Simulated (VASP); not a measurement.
# CeAg (Pm-3m) in VASP: notebook, part 2 of 2

VASP 6.6.1.

## Step 3: Electric field gradients, PBEsol, collinear spin, typed start (volume scaled by 1.025, PAW files)

INCAR reads:

```
PREC = Accurate
ENCUT = 520
EDIFF = 1E-8
ISMEAR = -1
SIGMA = 0.08
LREAL = F
LASPH = T
NELM = 150
ALGO = Normal
ISIF = 2
LWAVE = F
LCHARG = F
ISPIN = 2
MAGMOM = 1 0
LORBIT = 11
LMAXMIX = 6
GGA = PS
LEFG = T
NBANDS = 22
```

KPOINTS reads:

```
Automatic mesh
0
Gamma
  11 11 11
```

POSCAR reads:

```
CeAg
1.0
    3.7639635479      0.0000000000      0.0000000000
    0.0000000000      3.7639635479      0.0000000000
    0.0000000000      0.0000000000      3.7639635479
Ce Ag
1 1
Direct
    0.0000000000      0.0000000000      0.0000000000
    0.5000000000      0.5000000000      0.5000000000
```

Potentials or basis: VASP PAW PBE potentials, release 64 (Ce, Ag).

The run is started by

```
cat potpaw_PBE.64/Ce/POTCAR potpaw_PBE.64/Ag/POTCAR > POTCAR
mpirun -np 1 vasp_std > vasp.out
```

OUTCAR:

```text
PREC = Accurate
   ENCUT = 520
   EDIFF = 1E-8
   ISMEAR = -1
   LREAL = F
   LASPH = T
   NELM = 150
   ISIF = 2
   ISPIN = 2
   LORBIT = 11
   GGA = PS

 ion  position               nearest neighbor table
   1  0.000  0.000  0.000-   2 3.26   2 3.26   2 3.26   2 3.26   2 3.26   2 3.26   2 3.26   2 3.26

   2  0.500  0.500  0.500-   1 3.26   1 3.26   1 3.26   1 3.26   1 3.26   1 3.26   1 3.26   1 3.26

  LATTYP: Found a simple cubic cell.
 ALAT       =     3.7639635479

  Lattice vectors:

 A1 = (   3.7639635479,   0.0000000000,   0.0000000000)
 A2 = (   0.0000000000,   3.7639635479,   0.0000000000)
 A3 = (   0.0000000000,   0.0000000000,   3.7639635479)

Analysis of symmetry for initial positions (statically):
=====================================================================
 Subroutine PRICEL returns:
 Original cell was already a primitive cell.

 Routine SETGRP: Setting up the symmetry group for a
 simple cubic supercell.

 Subroutine GETGRP returns: Found 48 space group operations
 (whereof 48 operations were pure point group operations)
 out of a pool of 48 trial point group operations.

The static configuration has the point symmetry O_h .

Analysis of symmetry for dynamics (positions and initial velocities):
=====================================================================
 Subroutine PRICEL returns:
[... 1384 lines left out ...]

 [... further k-points ...]
[... 5 lines left out ...]
  --------------------------------------------------------------------------------------
  -------------------------------------------------------------------------------------
  Total       -1.5027409     -1.5027409     -1.5027409      0.0000000      0.0000000      0.0000000
  in kB      -45.1500734    -45.1500734    -45.1500734      0.0000000      0.0000000      0.0000000
  external PRESSURE =     -45.1500734 kB  Pullay stress =       0.0000000 kB

 VOLUME and BASIS-vectors are now :
 -----------------------------------------------------------------------------
  energy-cutoff  :      520.00
  volume of cell :       53.33
      direct lattice vectors                 reciprocal lattice vectors
     3.763963548  0.000000000  0.000000000     0.265677387  0.000000000  0.000000000
     0.000000000  3.763963548  0.000000000     0.000000000  0.265677387  0.000000000
     0.000000000  0.000000000  3.763963548     0.000000000  0.000000000  0.265677387

 POSITION                                       TOTAL-FORCE (eV/Angst)
 -----------------------------------------------------------------------------------
      0.00000      0.00000      0.00000         0.000000      0.000000      0.000000
      1.88198      1.88198      1.88198         0.000000      0.000000      0.000000
 -----------------------------------------------------------------------------------
    total drift:                                0.000000      0.000000      0.000000

  FREE ENERGIE OF THE ION-ELECTRON SYSTEM (eV)
  ---------------------------------------------------
  free  energy   TOTEN  =        -9.8381404556 eV

  energy  without entropy=       -9.6539933356  energy(sigma->0) =       -9.74606690

 Electric field gradients (V/A^2)
---------------------------------------------------------------------
 ion       V_xx      V_yy      V_zz      V_xy      V_xz      V_yz
---------------------------------------------------------------------
   1       0.000     0.000    -0.000     0.000     0.000    -0.000
   2      -0.000    -0.000    -0.000    -0.000    -0.000    -0.000
---------------------------------------------------------------------

 Electric field gradients after diagonalization (V/A^2)
 (convention: |V_zz| > |V_xx| > |V_yy|)
----------------------------------------------------------------------
 ion       V_xx      V_yy      V_zz     asymmetry (V_yy - V_xx)/ V_zz
----------------------------------------------------------------------
   1       0.000     0.000    -0.000       0.050
   2      -0.000    -0.000    -0.000      -0.229
----------------------------------------------------------------------

           NMR quadrupolar parameters

 Cq : quadrupolar parameter    Cq=e*Q*V_zz/h
 eta: asymmetry parameters     (V_yy - V_xx)/ V_zz
 Q  : nuclear electric quadrupole moment in mb (millibarn)
----------------------------------------------------------------------
 ion       Cq(MHz)       eta       Q (mb)
----------------------------------------------------------------------
   1      -0.000       0.050       1.000
   2      -0.000      -0.229       1.000
----------------------------------------------------------------------

 total charge

# of ion       s       p       d       f       tot
--------------------------------------------------
    1        2.066   5.654   0.756   1.067   9.543
    2        0.561   0.267   9.051   0.000   9.878
--------------------------------------------------
tot          2.627   5.921   9.807   1.067  19.421

 magnetization (x)

# of ion       s       p       d       f       tot
--------------------------------------------------
    1        0.002  -0.001   0.109   0.831   0.940
    2       -0.003   0.012   0.004   0.000   0.013
--------------------------------------------------
tot         -0.001   0.011   0.112   0.831   0.953
```

OSZICAR:

```text
N       E                     dE             d eps       ncg     rms          rms(c)
DAV:   1     0.169633654065E+03    0.16963E+03   -0.10019E+04  4976   0.126E+03
DAV:   2     0.677353865647E+01   -0.16286E+03   -0.14218E+03  6008   0.219E+02
[... 12 lines left out ...]
DAV:  15    -0.983814038052E+01    0.24093E-05   -0.56958E-06  5738   0.153E-02    0.444E-03
DAV:  16    -0.983814046392E+01   -0.83399E-07   -0.67548E-07  7284   0.456E-03    0.615E-03
DAV:  17    -0.983814049611E+01   -0.32191E-07   -0.22484E-07  6590   0.343E-03    0.195E-03
DAV:  18    -0.983814047168E+01    0.24432E-07   -0.25586E-08  4436   0.741E-04    0.170E-03
DAV:  19    -0.983814045194E+01    0.19741E-07   -0.31242E-08  3830   0.739E-04    0.323E-04
DAV:  20    -0.983814045564E+01   -0.37007E-08   -0.38033E-09  2562   0.431E-04
   1 F= -.98381405E+01 E0= -.97460669E+01  d E =-.184147E+00  mag=     1.1217
```

stdout:

```text
POSCAR found type information on POSCAR CeAg
 POSCAR found :  2 types and       2 ions
 scaLAPACK will be used
 -----------------------------------------------------------------------------
|                                                                             |
|                                                                             |
|     You enforced a specific xc type in the INCAR file but a different       |
|     I HOPE YOU KNOW WHAT YOU ARE DOING!                                     |
|                                                                             |
 -----------------------------------------------------------------------------

 LDA part: xc-table for (Slater+PW92), standard interpolation
 POSCAR, INCAR and KPOINTS ok, starting setup
 FFT: planning ... GRIDC
 FFT: planning ... GRID_SOFT
 FFT: planning ... GRID
 WAVECAR not read
 entering main loop
ion   1

ion   2
```

Run time: 81 s. Hardware: 1 thread of AMD EPYC 9R45 (Zen 5), shared host; peak memory 0.23 GiB.

What came out:

| Property | Result |
| --- | --- |
| Free energy | -9.8381 eV |
| Pressure | -4.5 GPa |
| Band gap on the k mesh | none (metal or under the smearing width) |
| Net moment | 1.12 μB per cell |
| Site moments | Ce +0.94; Ag +0.01 μB |
| Valence electrons inside the program's atomic spheres | Ce 9.54; Ag 9.88 |

Levels at points of the mesh, in eV from the Fermi level:
Spin up:
| k point | band 8 | band 9 | band 10 | band 11 | band 12 | band 13 | band 14 | band 15 | band 16 | band 17 |
| --- | --- | --- | --- | --- | --- | --- | --- | --- | --- | --- |
| (0.00, 0.00, 0.00) | -4.59 | -4.59 | -4.59 | 0.09 | 0.09 | 0.17 | 0.17 | 0.17 | 0.19 | 0.19 |
Spin down:
```
           k point  band 7  band 8  band 9  band 10  band 11  band 12  band 13  band 14  band 15  band 16
(0.00, 0.00, 0.00)   -5.20   -4.58   -4.58    -4.58     0.43     0.43     0.71     0.71     0.71     0.78
```

Electric field gradients, principal values (V/Å²):
| atom | Vxx | Vyy | Vzz |
| --- | --- | --- | --- |
| 1 Ce | 0.000 | 0.000 | 0.000 |
| 2 Ag | 0.000 | 0.000 | 0.000 |

Caveat: the magnetic or orbital state may not be the lowest; the PAW data sets were made with another functional, which shifts forces and pressure a little; spin-orbit coupling is left out, which moves the levels of the heavy elements; without U or exact exchange the f levels are misplaced, which can shift volumes. The state reached can hang on the start; a lower one may exist.
